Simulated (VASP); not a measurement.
# CaHCl (P4/nmm) in VASP: further runs

One crystal, CaHCl, is run at these levels: LDA; tasks: evGW0 quasiparticle levels, equation of state.

Program: VASP 6.6.1. These are calculated values, not measurements. Logs are shortened: lines on timing, memory, paths and dates and some standing lists are left out, and cuts for length are marked.

## (1) The crystal as given

It takes space group P4/nmm (No. 129, tetragonal). Conventional cell: a = 3.851 Å, b = 3.851 Å, c = 6.861 Å, α = 90.00°, β = 90.00°, γ = 90.00°. Ca (site symmetry 4mm) has 4 H at 2.17 Å as nearest neighbours. Around Cl (site symmetry 4mm) lie 4 H at 2.84 Å and 5 Ca at 2.93 to 3.09 Å. H (site symmetry -4m2) is surrounded by 4 Ca at 2.17 Å.

## (2) EvGW0 quasiparticle levels, LDA

Input file POSCAR:

```
CaHCl
1.0
    3.8510000000      0.0000000000      0.0000000000
    0.0000000000      3.8510000000      0.0000000000
    0.0000000000      0.0000000000      6.8610000000
Ca Cl H
2 2 2
Direct
    0.5000000000      0.0000000000      0.8540000000
    0.0000000000      0.5000000000      0.1460000000
    0.5000000000      0.0000000000      0.3050000000
    0.0000000000      0.5000000000      0.6950000000
    0.5000000000      0.5000000000      0.0000000000
    0.0000000000      0.0000000000      0.0000000000
```

Input file INCAR.step1:

```
ALGO = Normal ; EDIFF = 1E-8
ENCUT = 500 ; ISMEAR = 0
KPAR = 4 ; LASPH = T
LCHARG = F ; LREAL = F
LWAVE = T ; NELM = 80
PREC = Accurate ; SIGMA = 0.01
```

Input file INCAR.step2:

```
ALGO = Exact ; EDIFF = 1E-8
ENCUT = 500 ; ISMEAR = 0
ISTART = 1 ; KPAR = 4
LASPH = T ; LCHARG = F
LOPTICS = T ; LREAL = F
LWAVE = T ; NBANDS = 321
NELM = 1 ; PREC = Accurate
SIGMA = 0.01
```

Input file INCAR.step3:

```
ALGO = EVGW0 ; EDIFF = 1E-8
ENCUT = 500 ; ENCUTGW = 120
ISMEAR = 0 ; ISTART = 1
KPAR = 4 ; LASPH = T
LCHARG = F ; LREAL = F
LWAVE = F ; NBANDS = 321
NBANDSGW = 26 ; NELMGW = 4
NOMEGA = 50 ; PREC = Accurate
PRECFOCK = Fast ; SIGMA = 0.01
```

Input file KPOINTS:

```
k-points
0
Gamma
  4 4 2
```

Potentials or basis: VASP PAW LDA potentials, release 64 (Ca_sv_GW, Cl_GW, H_GW).

Command:

```console
$ cat potpaw_LDA.64/Ca_sv_GW/POTCAR potpaw_LDA.64/Cl_GW/POTCAR potpaw_LDA.64/H_GW/POTCAR > POTCAR
$ cp INCAR.step1 INCAR
$ mpirun -np 4 vasp_std > vasp.out
$ cp INCAR.step2 INCAR
$ mpirun -np 4 vasp_std > vasp.out
$ cp INCAR.step3 INCAR
$ mpirun -np 4 vasp_std > vasp.out
```

OUTCAR:

```text
EDIFF = 1E-8
   ENCUT = 500
   ENCUTGW = 120
   ISMEAR = 0
   ISTART = 1
   LASPH = T
   LREAL = F
   NELMGW = 4
   PREC = Accurate
   PRECFOCK = Fast

 ion  position               nearest neighbor table
   1  0.500  0.000  0.854-   5 2.17   6 2.17   5 2.17   6 2.17   4 2.93   4 2.93   4 2.93   4 2.93
                             2 3.38   2 3.38   2 3.38   2 3.38
   2  0.000  0.500  0.146-   5 2.17   6 2.17   6 2.17   5 2.17   3 2.93   3 2.93   3 2.93   3 2.93
                             1 3.38   1 3.38   1 3.38   1 3.38
   3  0.500  0.000  0.305-   2 2.93   2 2.93   2 2.93   2 2.93
   4  0.000  0.500  0.695-   1 2.93   1 2.93   1 2.93   1 2.93
   5  0.500  0.500  0.000-   1 2.17   2 2.17   1 2.17   2 2.17
   6  0.000  0.000  0.000-   1 2.17   2 2.17   2 2.17   1 2.17

  LATTYP: Found a simple tetragonal cell.
 ALAT       =     3.8510000000
 C/A-ratio  =     1.7816151649

  Lattice vectors:

 A1 = (   3.8510000000,   0.0000000000,   0.0000000000)
 A2 = (   0.0000000000,   3.8510000000,   0.0000000000)
 A3 = (   0.0000000000,   0.0000000000,   6.8610000000)

Analysis of symmetry for initial positions (statically):
=====================================================================
 Subroutine PRICEL returns:
 Original cell was already a primitive cell.

 Routine SETGRP: Setting up the symmetry group for a
 simple tetragonal supercell.

 Subroutine GETGRP returns: Found 16 space group operations
 (whereof  8 operations were pure point group operations)
 out of a pool of 16 trial point group operations.

The static configuration has the point symmetry D_2d.
 The point group associated with its full space group is D_4h.

Analysis of symmetry for dynamics (positions and initial velocities):
=====================================================================
 Subroutine PRICEL returns:
 Original cell was already a primitive cell.

 Routine SETGRP: Setting up the symmetry group for a
 simple tetragonal supercell.

 Subroutine GETGRP returns: Found 16 space group operations
 (whereof  8 operations were pure point group operations)
 out of a pool of 16 trial point group operations.

The dynamic configuration has the point symmetry D_2d.
 The point group associated with its full space group is D_4h.

 Subroutine INISYM returns: Found 16 space group operations
 (whereof  8 operations are pure point group operations),
 and found     1 'primitive' translations

----------------------------------------------------------------------------------------

                                     Primitive cell

  volume of cell :     101.7500

  direct lattice vectors                    reciprocal lattice vectors
     3.851000000  0.000000000  0.000000000     0.259672812  0.000000000  0.000000000
     0.000000000  3.851000000  0.000000000     0.000000000  0.259672812  0.000000000
     0.000000000  0.000000000  6.861000000     0.000000000  0.000000000  0.145751348

  length of vectors
     3.851000000  3.851000000  6.861000000     0.259672812  0.259672812  0.145751348

  position of ions in fractional coordinates (direct lattice)
     0.500000000  0.000000000  0.854000000
     0.000000000  0.500000000  0.146000000
     0.500000000  0.000000000  0.305000000
     0.000000000  0.500000000  0.695000000
     0.500000000  0.500000000  0.000000000
     0.000000000  0.000000000  0.000000000

  ion indices of the primitive-cell ions
   primitive index   ion index
                 1           1
                 2           2
                 3           3
                 4           4
                 5           5
                 6           6

----------------------------------------------------------------------------------------

 KPOINTS: k-points

Automatic generation of k-mesh.
 Grid dimensions read from file:
 generate k-points for:    4    4    2

 Generating k-lattice:

  Cartesian coordinates                     Fractional coordinates (reciprocal lattice)
     0.064918203  0.000000000  0.000000000     0.250000000  0.000000000  0.000000000
     0.000000000  0.064918203  0.000000000     0.000000000  0.250000000  0.000000000
     0.000000000  0.000000000  0.072875674     0.000000000  0.000000000  0.500000000

  Length of vectors
     0.064918203  0.064918203  0.072875674

  Shift w.r.t. Gamma in fractional coordinates (k-lattice)
     0.000000000  0.000000000  0.000000000

 Subroutine IBZKPT returns following result:
 ===========================================

 Found     12 irreducible k-points:

 Following reciprocal coordinates:
            Coordinates               Weight
  0.000000  0.000000  0.000000      1.000000
  0.250000  0.000000  0.000000      4.000000
  0.500000  0.000000  0.000000      2.000000
  0.250000  0.250000  0.000000      4.000000
  0.500000  0.250000  0.000000      4.000000
  0.500000  0.500000  0.000000      1.000000
  0.000000  0.000000  0.500000      1.000000
  0.250000  0.000000  0.500000      4.000000
  0.500000  0.000000  0.500000      2.000000
  0.250000  0.250000  0.500000      4.000000
  0.500000  0.250000  0.500000      4.000000
  0.500000  0.500000  0.500000      1.000000
   k-points           NKPTS =     12   k-points in BZ     NKDIM =     32   number of bands    NBANDS=    321
   number of dos      NEDOS =    301   number of ions     NIONS =      6
   total plane-waves  NPLWV =  39200
   dimension x,y,z NGX =    28 NGY =   28 NGZ =   50
   dimension x,y,z NGXF=    56 NGYF=   56 NGZF=  100
   ions per type =               2   2   2
   NGX,Y,Z   is equivalent  to a cutoff of  12.09, 12.09, 12.12 a.u.
   NGXF,Y,Z  is equivalent  to a cutoff of  24.17, 24.17, 24.23 a.u.
 SYSTEM =  unknown system
   PREC   = accura    normal or accurate (medium, high low for compatibility)
   ISTART =      1    job   : 0-new  1-cont  2-samecut
   ICHARG =      0    charge: 1-file 2-atom 10-const
   ISPIN  =      1    spin polarized calculation?
   LNONCOLLINEAR =      F non collinear calculations
   LSORBIT =      F    spin-orbit coupling
   LASPH  =      T    aspherical Exc in radial PAW
   ENCUT  =  500.0 eV  36.75 Ry    6.06 a.u.   7.02  7.02 12.51*2*pi/ulx,y,z
   NELM   =     60;   NELMIN=  2; NELMDL=  0     # of ELM steps
   EDIFF  = 0.1E-07   stopping-criterion for ELM
   LREAL  =      F    real-space projection
   EDIFFG = 0.1E-06   stopping-criterion for IOM
   NSW    =      0    number of steps for IOM
   IBRION =     -1    ionic relax: 0-MD 1-quasi-New 2-CG
   NFREE  =      0    steps in history (QN), initial steepest desc. (CG)
   ISIF   =      0    stress and relaxation
   ISYM   =      3    0-nonsym 1-usesym 2-fastsym
   POTIM  = 0.5000    time-step for ionic-motion
   TEBEG  =    0.0;   TEEND  =   0.0 temperature during run
   PSTRESS=    0.0 pullay stress
   NELECT =      36.0000    total number of electrons
   NUPDOWN=      -1.0000    fix difference up-down
   EMIN   =  10.00;   EMAX   =-10.00  energy-range for DOS
   EFERMI =   0.00;   METHOD = LEGACY
   ISMEAR =     0;   SIGMA  =   0.01  broadening in eV -4-tet -1-fermi 0-gaus
   EFERMI_NEDOS =   21; number of points for ismear=-14 and -15
   IALGO  =     38    algorithm
   IMIX   =      4    mixing-type and parameters
     AMIX     =   0.40;   BMIX     =  1.00
     AMIX_MAG =   1.60;   BMIX_MAG =  1.00
  volume/ion in A,a.u.               =      16.96       114.44
  Fermi-wavevector in a.u.,A,eV,Ry     =   1.157882  2.188079 18.241194  1.340690
  Thomas-Fermi vector in A             =   2.294489
   LORBIT       =      0    0 simple, 1 ext, 2 COOP (PROOUT), +10 PAW based schemes
   GGA     = CA    functional components
   LHFCALC =     T    Hartree Fock is set to
   PRECFOCK=fast      Normal, Fast or Accurate (Low or Medium for compatibility)
   ENCUT4O =  -1.0   cutoff for four orbital integrals eV
   NKREDX  =     1    reduce k-point grid by
   NKREDY  =     1    reduce k-point grid by
   NKREDZ  =     1    reduce k-point grid by
   AEXX    =    1.0000 exact exchange contribution
   HFSCREEN=    0.0000 screening length (either q_TF or 0.3 A-1)
   HFSCREENC=   0.0000 screening length for correlation (either q_TF or 0.3 A-1)
   ENCUTFOCK=  -1.0 apply spherical cutoff to Coloumb kernel
   IVDW    =     0    specifies the selected vdW correction
   LEPSILON=     F    determine dielectric tensor
   LRPA    =     F    only Hartree local field effects (RPA)
   LRPAFORCE           =     F    calculate RPA forces
   ENCUTGW             = 120.0    cutoff for response function in eV
   ENCUTGWSOFT         =  96.0    soft cutoff for Coulomb kernel in GW response function in eV
   ENCUTLF             =  -1.0    cutoff for local field effects
   NELMGW              =     4    number of iterations in solving QP/BSE equation
   NELMHF              =     1    number of iterations in the inner HF iteration
   NKREDLFX            =     1    NKREDLFY  =   1   NKREDLFZ  =   1
 non-spin polarized calculation
 Gauss-broadening in eV      SIGMA  =   0.01
  energy-cutoff  :      500.00
  volume of cell :      101.75
 maximum number of plane-waves:      2616
  NGX = 16; NGY = 16; NGZ = 28
   NGX = 15   NGY = 15   NGZ = 25
 maximum number of plane-waves:       308
 NGX is ok and might be reduce to    14

 QP shifts <psi_nk| G(iteration)W_0 |psi_nk>: iteration 1
 for sc-GW calculations column KS-energies equals QP-energies in previous step
 and V_xc(KS)=  KS-energies - (<T + V_ion + V_H > + <T+V_H+V_ion>^1  + <V_x>^1)

 k-point   1 :       0.0000    0.0000    0.0000
  band No.  KS-energies  QP-energies   sigma(KS)   V_xc(KS)     V^pw_x(r,r')   Z            occupation Imag(sigma)

      1     -35.7780     -37.3913     -22.9866     -20.3094     -34.3222       0.6026       2.0000       1.0055
      2     -35.7081     -37.3858     -23.0696     -20.3793     -34.3754       0.6236       2.0000       1.0259
      3     -17.2500     -19.2746     -22.4090     -19.6163     -27.6077       0.7250       2.0000       0.4219
      4     -17.1155     -19.0778     -22.5059     -19.7772     -27.7063       0.7191       2.0000       0.3716
      5     -17.1155     -19.0778     -22.5059     -19.7772     -27.7063       0.7191       2.0000       0.3716
      6     -17.0554     -19.0535     -22.5732     -19.8142     -27.7430       0.7242       2.0000       0.3687
[... 348 lines left out ...]
     25       9.6656      12.2369     -12.8067     -16.2163      -7.7341       0.7542       0.0000      -0.2714
     26       9.6656      12.2369     -12.8067     -16.2163      -7.7341       0.7542       0.0000      -0.2714

 QP shifts <psi_nk| G(iteration)W_0 |psi_nk>: iteration 2

 k-point   1 :       0.0000    0.0000    0.0000
  band No. old QP-enery  QP-energies   sigma(KS)   T+V_ion+V_H  V^pw_x(r,r')   Z            occupation Imag(sigma)

      1     -37.3913     -38.0832     -23.0630     -15.4686     -34.3222       0.6068       2.0000       0.9908
      2     -37.3858     -38.0325     -23.1141     -15.3288     -34.3754       0.6118       2.0000       1.0189
      3     -19.2746     -19.7838     -22.3449       2.3664     -27.6077       0.7234       2.0000       0.4237
      4     -19.0778     -19.5907     -22.4510       2.6617     -27.7063       0.7209       2.0000       0.3727
      5     -19.0778     -19.5907     -22.4510       2.6617     -27.7063       0.7209       2.0000       0.3727
      6     -19.0535     -19.5576     -22.5086       2.7588     -27.7430       0.7240       2.0000       0.3753
[... 348 lines left out ...]
     25      12.2369      12.5644     -13.2016      25.8819      -7.7341       0.7388       0.0000      -0.3506
     26      12.2369      12.5644     -13.2016      25.8819      -7.7341       0.7388       0.0000      -0.3506

 QP shifts <psi_nk| G(iteration)W_0 |psi_nk>: iteration 3

 k-point   1 :       0.0000    0.0000    0.0000
  band No. old QP-enery  QP-energies   sigma(KS)   T+V_ion+V_H  V^pw_x(r,r')   Z            occupation Imag(sigma)

      1     -38.0832     -38.3192     -23.0026     -15.4686     -34.3222       0.6083       2.0000       1.0061
      2     -38.0325     -38.2685     -23.0794     -15.3288     -34.3754       0.6284       2.0000       1.0274
      3     -19.7838     -19.9169     -22.3341       2.3664     -27.6077       0.7237       2.0000       0.4241
      4     -19.5907     -19.7230     -22.4362       2.6617     -27.7063       0.7202       2.0000       0.3748
      5     -19.5907     -19.7230     -22.4362       2.6617     -27.7063       0.7202       2.0000       0.3748
      6     -19.5576     -19.6882     -22.4966       2.7588     -27.7430       0.7249       2.0000       0.3782
[... 348 lines left out ...]
     25      12.5644      12.6119     -13.2531      25.8819      -7.7341       0.7374       0.0000      -0.3656
     26      12.5644      12.6119     -13.2531      25.8819      -7.7341       0.7374       0.0000      -0.3656

 QP shifts <psi_nk| G(iteration)W_0 |psi_nk>: iteration 4

 k-point   1 :       0.0000    0.0000    0.0000
  band No. old QP-enery  QP-energies   sigma(KS)   T+V_ion+V_H  V^pw_x(r,r')   Z            occupation Imag(sigma)

      1     -38.3192     -38.3926     -22.9720     -15.4686     -34.3222       0.6048       2.0000       1.0139
      2     -38.2685     -38.3382     -23.0504     -15.3288     -34.3754       0.6297       2.0000       1.0341
      3     -19.9169     -19.9522     -22.3321       2.3664     -27.6077       0.7235       2.0000       0.4241
      4     -19.7230     -19.7582     -22.4335       2.6617     -27.7063       0.7205       2.0000       0.3754
      5     -19.7230     -19.7582     -22.4335       2.6617     -27.7063       0.7205       2.0000       0.3754
      6     -19.6882     -19.7226     -22.4944       2.7588     -27.7430       0.7251       2.0000       0.3791
[... 348 lines left out ...]
     25      12.6119      12.6184     -13.2611      25.8819      -7.7341       0.7377       0.0000      -0.3681
     26      12.6119      12.6184     -13.2611      25.8819      -7.7341       0.7377       0.0000      -0.3681
```

It took 13 min on 4 MPI ranks of Intel Xeon Platinum 8488C (Sapphire Rapids), shared host; peak memory 2 GiB.

What came out:

| Quantity | Value |
| --- | --- |
| Band gap on the k mesh, mean-field level | 4.06 eV, direct |
| Quasiparticle gap | 7.22 eV |
| Least direct quasiparticle gap | 7.38 eV |

Quasiparticle gap after each update of the energies (eV): 6.75, 7.15, 7.21, 7.22

Caveat: the k mesh is coarse (spacing up to 0.46 Å⁻¹), so the values aren't converged; bands, screening cutoff and mesh are small and nothing is extrapolated, so the quasiparticle values aren't converged. A k mesh can miss the band edges.

(Continued in part 2 of 2.)
